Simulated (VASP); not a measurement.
# TePd (P6_3/mmc) in VASP: notebook

One crystal, TePd, is run at these levels: PBEsol; tasks: single point.

Program: VASP 6.6.1. These are calculated values, not measurements. Logs are shortened: lines on timing, memory, paths and dates and some standing lists are left out, and cuts for length are marked.

### 1 The structure

It takes space group P6_3/mmc (No. 194, hexagonal). Conventional cell: a = 4.152 Å, b = 4.152 Å, c = 5.672 Å, α = 90.00°, β = 90.00°, γ = 120.00°. Te (site symmetry -6m2) is surrounded by 6 Pd at 2.79 Å. Pd (site symmetry -3m) has 6 Te at 2.79 Å and 2 Pd at 2.84 Å as nearest neighbours.

### 2 Single point, PBEsol

File INCAR:

```
ALGO     = Normal         # electronic algorithm
EDIFF    = 1E-7           # SCF threshold, eV
ENCUT    = 520            # plane-wave cutoff, eV
GGA      = PS             # functional
ISIF     = 2              # what is computed and relaxed
ISMEAR   = -1             # smearing method
LASPH    = True           # aspherical terms in the spheres
LCHARG   = False          # write CHGCAR
LREAL    = False          # projectors in reciprocal space
LWAVE    = False          # write WAVECAR
NBANDS   = 24             # bands
NELM     = 60             # most SCF steps
PREC     = Accurate       # precision mode
SIGMA    = 0.1            # smearing width, eV
```

File KPOINTS:

```
k-points
0
Gamma
  3 3 2
```

File POSCAR:

```
TePd
1.0
    4.1521000000      0.0000000000      0.0000000000
   -2.0760500000      3.5958240800      0.0000000000
    0.0000000000      0.0000000000      5.6719000000
Te Pd
2 2
Direct
    0.3333333333      0.6666666667      0.2500000000
    0.6666666667      0.3333333333      0.7500000000
    0.0000000000      0.0000000000      0.0000000000
    0.0000000000      0.0000000000      0.5000000000
```

Potentials or basis: VASP PAW PBE potentials, release 64 (Te, Pd).

Run with:

```sh
cat potpaw_PBE.64/Te/POTCAR potpaw_PBE.64/Pd/POTCAR > POTCAR
mpirun -np 1 vasp_std > vasp.out
```

OUTCAR:

```text
EDIFF = 1E-7
   ENCUT = 520
   GGA = PS
   ISIF = 2
   ISMEAR = -1
   LASPH = True
   LREAL = False
   NELM = 60
   PREC = Accurate

 ion  position               nearest neighbor table
   1  0.333  0.667  0.250-   3 2.79   4 2.79   3 2.79   4 2.79   3 2.79   4 2.79
   2  0.667  0.333  0.750-   3 2.79   4 2.79   3 2.79   4 2.79   3 2.79   4 2.79
   3  0.000  0.000  0.000-   1 2.79   2 2.79   2 2.79   1 2.79   2 2.79   1 2.79   4 2.84   4 2.84

   4  0.000  0.000  0.500-   1 2.79   2 2.79   2 2.79   1 2.79   2 2.79   1 2.79   3 2.84   3 2.84

  LATTYP: Found a hexagonal cell.
 ALAT       =     4.1521000000
 C/A-ratio  =     1.3660316466

  Lattice vectors:

 A1 = (   4.1521000000,   0.0000000000,   0.0000000000)
 A2 = (  -2.0760500000,   3.5958240800,   0.0000000000)
 A3 = (   0.0000000000,   0.0000000000,   5.6719000000)

Analysis of symmetry for initial positions (statically):
=====================================================================
 Subroutine PRICEL returns:
 Original cell was already a primitive cell.

 Routine SETGRP: Setting up the symmetry group for a
 hexagonal supercell.

 Subroutine GETGRP returns: Found 24 space group operations
 (whereof 12 operations were pure point group operations)
 out of a pool of 24 trial point group operations.

The static configuration has the point symmetry D_3d.
 The point group associated with its full space group is D_6h.

Analysis of symmetry for dynamics (positions and initial velocities):
=====================================================================
 Subroutine PRICEL returns:
 Original cell was already a primitive cell.

 Routine SETGRP: Setting up the symmetry group for a
 hexagonal supercell.

 Subroutine GETGRP returns: Found 24 space group operations
 (whereof 12 operations were pure point group operations)
 out of a pool of 24 trial point group operations.

The dynamic configuration has the point symmetry D_3d.
 The point group associated with its full space group is D_6h.

 Subroutine INISYM returns: Found 24 space group operations
 (whereof 12 operations are pure point group operations),
 and found     1 'primitive' translations

----------------------------------------------------------------------------------------

                                     Primitive cell
[... 73 lines left out ...]
   LASPH  =      T    aspherical Exc in radial PAW
   ENCUT  =  520.0 eV  38.22 Ry    6.18 a.u.   7.72  7.72 10.55*2*pi/ulx,y,z
   NELM   =     60;   NELMIN=  2; NELMDL= -5     # of ELM steps
   EDIFF  = 0.1E-06   stopping-criterion for ELM
   LREAL  =      F    real-space projection
   EDIFFG = 0.1E-05   stopping-criterion for IOM
   NSW    =      0    number of steps for IOM
   IBRION =     -1    ionic relax: 0-MD 1-quasi-New 2-CG
   NFREE  =      0    steps in history (QN), initial steepest desc. (CG)
   ISIF   =      2    stress and relaxation
   ISYM   =      2    0-nonsym 1-usesym 2-fastsym
   POTIM  = 0.5000    time-step for ionic-motion
   TEBEG  =    0.0;   TEEND  =   0.0 temperature during run
   PSTRESS=    0.0 pullay stress
   NELECT =      32.0000    total number of electrons
   NUPDOWN=      -1.0000    fix difference up-down
   EMIN   =  10.00;   EMAX   =-10.00  energy-range for DOS
   EFERMI =   0.00;   METHOD = LEGACY
   ISMEAR =    -1;   SIGMA  =   0.10  broadening in eV -4-tet -1-fermi 0-gaus
   EFERMI_NEDOS =   21; number of points for ismear=-14 and -15
   IALGO  =     38    algorithm
   IMIX   =      4    mixing-type and parameters
     AMIX     =   0.40;   BMIX     =  1.00
     AMIX_MAG =   1.60;   BMIX_MAG =  1.00
  volume/ion in A,a.u.               =      21.17       142.87
  Fermi-wavevector in a.u.,A,eV,Ry     =   1.183568  2.236619 19.059494  1.400833
  Thomas-Fermi vector in A             =   2.319800
   LORBIT       =      0    0 simple, 1 ext, 2 COOP (PROOUT), +10 PAW based schemes
   GGA     = PS    functional components
   LHFCALC =     F    Hartree Fock is set to
   AEXX    =    0.0000 exact exchange contribution
   IVDW    =     0    specifies the selected vdW correction
   LEPSILON=     F    determine dielectric tensor
   LRPA    =     F    only Hartree local field effects (RPA)
 non-spin polarized calculation
  energy-cutoff  :      520.00
  volume of cell :       84.68
 maximum number of plane-waves:      2290
 NGX is ok and might be reduce to    32
   NGX = 15   NGY = 15   NGZ = 21

 number of electron      31.9999995 magnetization

 Free energy of the ion-electron system (eV)
  ---------------------------------------------------
  ext. energy  EPLUGINS =         0.00000000
  ---------------------------------------------------
  free energy    TOTEN  =       -20.28828012 eV

  energy without entropy =      -20.09927071  energy(sigma->0) =      -20.19377542

 E-fermi :   8.9542     XC(G=0): -11.2864

 val. band max:        8.9327610001   @ k =   0.3333   0.0000   0.5000
 cond. band min:       9.0034435007   @ k =   0.3333   0.0000   0.5000
 fundamental gap:      0.0706825007
 Fermi energy:         8.9541545685

 k-point     1 :       0.0000    0.0000    0.0000
  band No.  band energies     occupation
      1      -4.4323      2.00000
      2      -2.0404      2.00000
      3       2.4990      2.00000
      4       3.5921      2.00000
      5       3.5921      2.00000
      6       4.5001      2.00000
[... 151 lines left out ...]
     23      17.0913      0.00000
     24      17.0913      0.00000

------------------------ aborting loop because EDIFF is reached ----------------------------------------

  FORCE on cell =-STRESS in cart. coord.  units (eV):
  Direction    XX          YY          ZZ          XY          YZ          ZX
  --------------------------------------------------------------------------------------
  -------------------------------------------------------------------------------------
  Total        0.2534023      0.2534023     -0.9870958      0.0000000      0.0000000     -0.0000000
  in kB        4.7943132      4.7943133    -18.6756230      0.0000000      0.0000000     -0.0000000
  external PRESSURE =      -3.0289988 kB  Pullay stress =       0.0000000 kB

 VOLUME and BASIS-vectors are now :
 -----------------------------------------------------------------------------
  energy-cutoff  :      520.00
  volume of cell :       84.68
      direct lattice vectors                 reciprocal lattice vectors
     4.152100000  0.000000000  0.000000000     0.240841984  0.139050184  0.000000000
    -2.076050000  3.595824080  0.000000000     0.000000000  0.278100368  0.000000000
     0.000000000  0.000000000  5.671900000     0.000000000  0.000000000  0.176307763

 POSITION                                       TOTAL-FORCE (eV/Angst)
 -----------------------------------------------------------------------------------
     -0.00000      2.39722      1.41797         0.000000     -0.000000      0.000000
      2.07605      1.19861      4.25392        -0.000000      0.000000      0.000000
      0.00000      0.00000      0.00000         0.000000      0.000000      0.000000
      0.00000      0.00000      2.83595         0.000000      0.000000      0.000000
 -----------------------------------------------------------------------------------
    total drift:                               -0.000000      0.000000     -0.000000

  FREE ENERGIE OF THE ION-ELECTRON SYSTEM (eV)
  ---------------------------------------------------
  free  energy   TOTEN  =       -20.2882801238 eV

  energy  without entropy=      -20.0992707089  energy(sigma->0) =      -20.19377542
```

OSZICAR:

```text
N       E                     dE             d eps       ncg     rms          rms(c)
DAV:   1     0.166680636887E+03    0.16668E+03   -0.13977E+04   288   0.117E+03
DAV:   2    -0.138656909673E+02   -0.18055E+03   -0.17053E+03   328   0.245E+02
DAV:   3    -0.205263336847E+02   -0.66606E+01   -0.65781E+01   384   0.466E+01
DAV:   4    -0.206078499386E+02   -0.81516E-01   -0.81496E-01   328   0.547E+00
DAV:   5    -0.206093671093E+02   -0.15172E-02   -0.15171E-02   392   0.725E-01    0.161E+01
DAV:   6    -0.203790764034E+02    0.23029E+00   -0.82613E-01   328   0.820E+00    0.944E+00
DAV:   7    -0.203414763318E+02    0.37600E-01   -0.32179E-01   304   0.570E+00    0.336E+00
DAV:   8    -0.202887160852E+02    0.52760E-01   -0.16927E-01   304   0.395E+00    0.108E+00
DAV:   9    -0.202891434558E+02   -0.42737E-03   -0.60092E-03   344   0.422E-01    0.839E-01
DAV:  10    -0.202887174507E+02    0.42601E-03   -0.52958E-03   296   0.558E-01    0.235E-01
DAV:  11    -0.202883249330E+02    0.39252E-03   -0.48876E-04   352   0.226E-01    0.214E-01
DAV:  12    -0.202882968062E+02    0.28127E-04   -0.87098E-05   296   0.513E-02    0.682E-02
DAV:  13    -0.202882869173E+02    0.98889E-05   -0.70476E-06   368   0.206E-02    0.379E-02
DAV:  14    -0.202882808209E+02    0.60964E-05   -0.90090E-06   304   0.259E-02    0.127E-02
DAV:  15    -0.202882801348E+02    0.68614E-06   -0.21571E-06   336   0.996E-03    0.137E-03
DAV:  16    -0.202882801238E+02    0.10990E-07   -0.67073E-08   176   0.194E-03
   1 F= -.20288280E+02 E0= -.20193775E+02  d E =-.189009E+00
```

stdout:

```text
POSCAR found type information on POSCAR TePd
 POSCAR found :  2 types and       4 ions
 scaLAPACK will be used
 -----------------------------------------------------------------------------
|                                                                             |
|                                                                             |
|     You enforced a specific xc type in the INCAR file but a different       |
|     I HOPE YOU KNOW WHAT YOU ARE DOING!                                     |
|                                                                             |
 -----------------------------------------------------------------------------

 LDA part: xc-table for (Slater+PW92), standard interpolation
 POSCAR, INCAR and KPOINTS ok, starting setup
 FFT: planning ... GRIDC
 FFT: planning ... GRID_SOFT
 FFT: planning ... GRID
 WAVECAR not read
 entering main loop
```

It took 10 s on 1 thread of AMD EPYC 9R45 (Zen 5), shared host; peak memory 0.16 GiB.

Results:

```
Free energy            : -20.2883 eV
Pressure               : -0.3 GPa
Band gap on the k mesh : none (metal or under the smearing width)
```

Stress tensor (GPa, compression positive):
```
 0.48  0.00  0.00
 0.00  0.48  0.00
 0.00  0.00 -1.87
```

Caveat: the k mesh is coarse (spacing up to 0.58 Å⁻¹), so the values aren't converged; the PAW data sets were made with another functional, which shifts forces and pressure a little. Spin-orbit coupling is left out, which matters for the levels of Te.

### 3 Single point, PBEsol

File INCAR:

```
SYSTEM = TePd
PREC = Accurate
ENCUT = 520
EDIFF = 1E-6
ISMEAR = -1
SIGMA = 0.1
LREAL = .FALSE.
LASPH = .TRUE.
NELM = 60
ALGO = Normal
ISIF = 2
LWAVE = .FALSE.
LCHARG = .FALSE.
GGA = PS
NBANDS = 24
```

File KPOINTS:

```
Automatic mesh
0
G
  6 6 4
  0 0 0
```

POSCAR is that of step 2.

Potentials or basis: VASP PAW PBE potentials, release 64 (Te, Pd).

Run with:

```sh
cat potpaw_PBE.64/Te/POTCAR potpaw_PBE.64/Pd/POTCAR > POTCAR
mpirun -np 1 vasp_std > vasp.out
```

It took 21 s on 1 thread of AMD EPYC 9R45 (Zen 5), shared host; peak memory 0.18 GiB.

Results (log left out):

| Property | Result |
| --- | --- |
| Free energy | -20.5267 eV |
| Pressure | -0.8 GPa |
| Band gap on the k mesh | none (metal or under the smearing width) |

Stress tensor (GPa, compression positive):
```
-0.44  0.00  0.00
 0.00 -0.44  0.00
 0.00  0.00 -1.50
```

Levels at points of the mesh, in eV from the Fermi level:
| k point | band 13 | band 14 | band 15 | band 16 | band 17 | band 18 | band 19 | band 20 |
| --- | --- | --- | --- | --- | --- | --- | --- | --- |
| (0.00, 0.00, 0.00) | -1.03 | -1.03 | -0.22 | 0.55 | 1.85 | 1.85 | 2.34 | 3.35 |
| (0.50, 0.00, 0.00) | -2.29 | -2.13 | -2.11 | -1.52 | 0.90 | 2.31 | 3.94 | 3.98 |
| (0.00, 0.00, 0.50) | -1.80 | -1.80 | 0.92 | 0.92 | 0.92 | 0.92 | 4.49 | 4.49 |
| (0.50, 0.00, 0.50) | -2.58 | -2.58 | -0.38 | -0.38 | 0.51 | 0.51 | 3.40 | 3.40 |

Caveat: the PAW data sets were made with another functional, which shifts forces and pressure a little. Spin-orbit coupling is left out, which matters for the levels of Te.

### 4 Single point, PBEsol

File INCAR:

```
PREC = Accurate ; ENCUT = 520
EDIFF = 1E-6 ; ISMEAR = -1
SIGMA = 0.1 ; LREAL = False
LASPH = True ; NELM = 80
ALGO = Normal ; ISIF = 2
LWAVE = False ; LCHARG = True
GGA = PS ; LELF = True
LVHAR = True ; NBANDS = 24
```

File KPOINTS:

```
Automatic mesh
0
Gamma
  6 6 4
```

POSCAR is that of step 3.

Run with:

```sh
cat potpaw_PBE.64/Te/POTCAR potpaw_PBE.64/Pd/POTCAR > POTCAR
mpirun -np 1 vasp_std > vasp.out
```

Run time: 25 s. Hardware: 1 thread of AMD EPYC 9R45 (Zen 5), shared host; peak memory 0.18 GiB.

Results (log left out):

- Free energy: -20.5267 eV
- Pressure: -0.8 GPa
- Band gap on the k mesh: none (metal or under the smearing width)

Stress tensor (GPa, compression positive):
```
-0.44  0.00  0.00
 0.00 -0.44  0.00
 0.00  0.00 -1.50
```

Levels at points of the mesh, in eV from the Fermi level:
| k point | band 13 | band 14 | band 15 | band 16 | band 17 | band 18 | band 19 | band 20 |
| --- | --- | --- | --- | --- | --- | --- | --- | --- |
| (0.00, 0.00, 0.00) | -1.03 | -1.03 | -0.22 | 0.55 | 1.85 | 1.85 | 2.34 | 3.35 |
| (0.50, 0.00, 0.00) | -2.29 | -2.13 | -2.11 | -1.52 | 0.90 | 2.31 | 3.94 | 3.98 |
| (0.00, 0.00, 0.50) | -1.80 | -1.80 | 0.92 | 0.92 | 0.92 | 0.92 | 4.49 | 4.49 |
| (0.50, 0.00, 0.50) | -2.58 | -2.58 | -0.38 | -0.38 | 0.51 | 0.51 | 3.40 | 3.40 |

Caveat: the PAW data sets were made with another functional, which shifts forces and pressure a little.
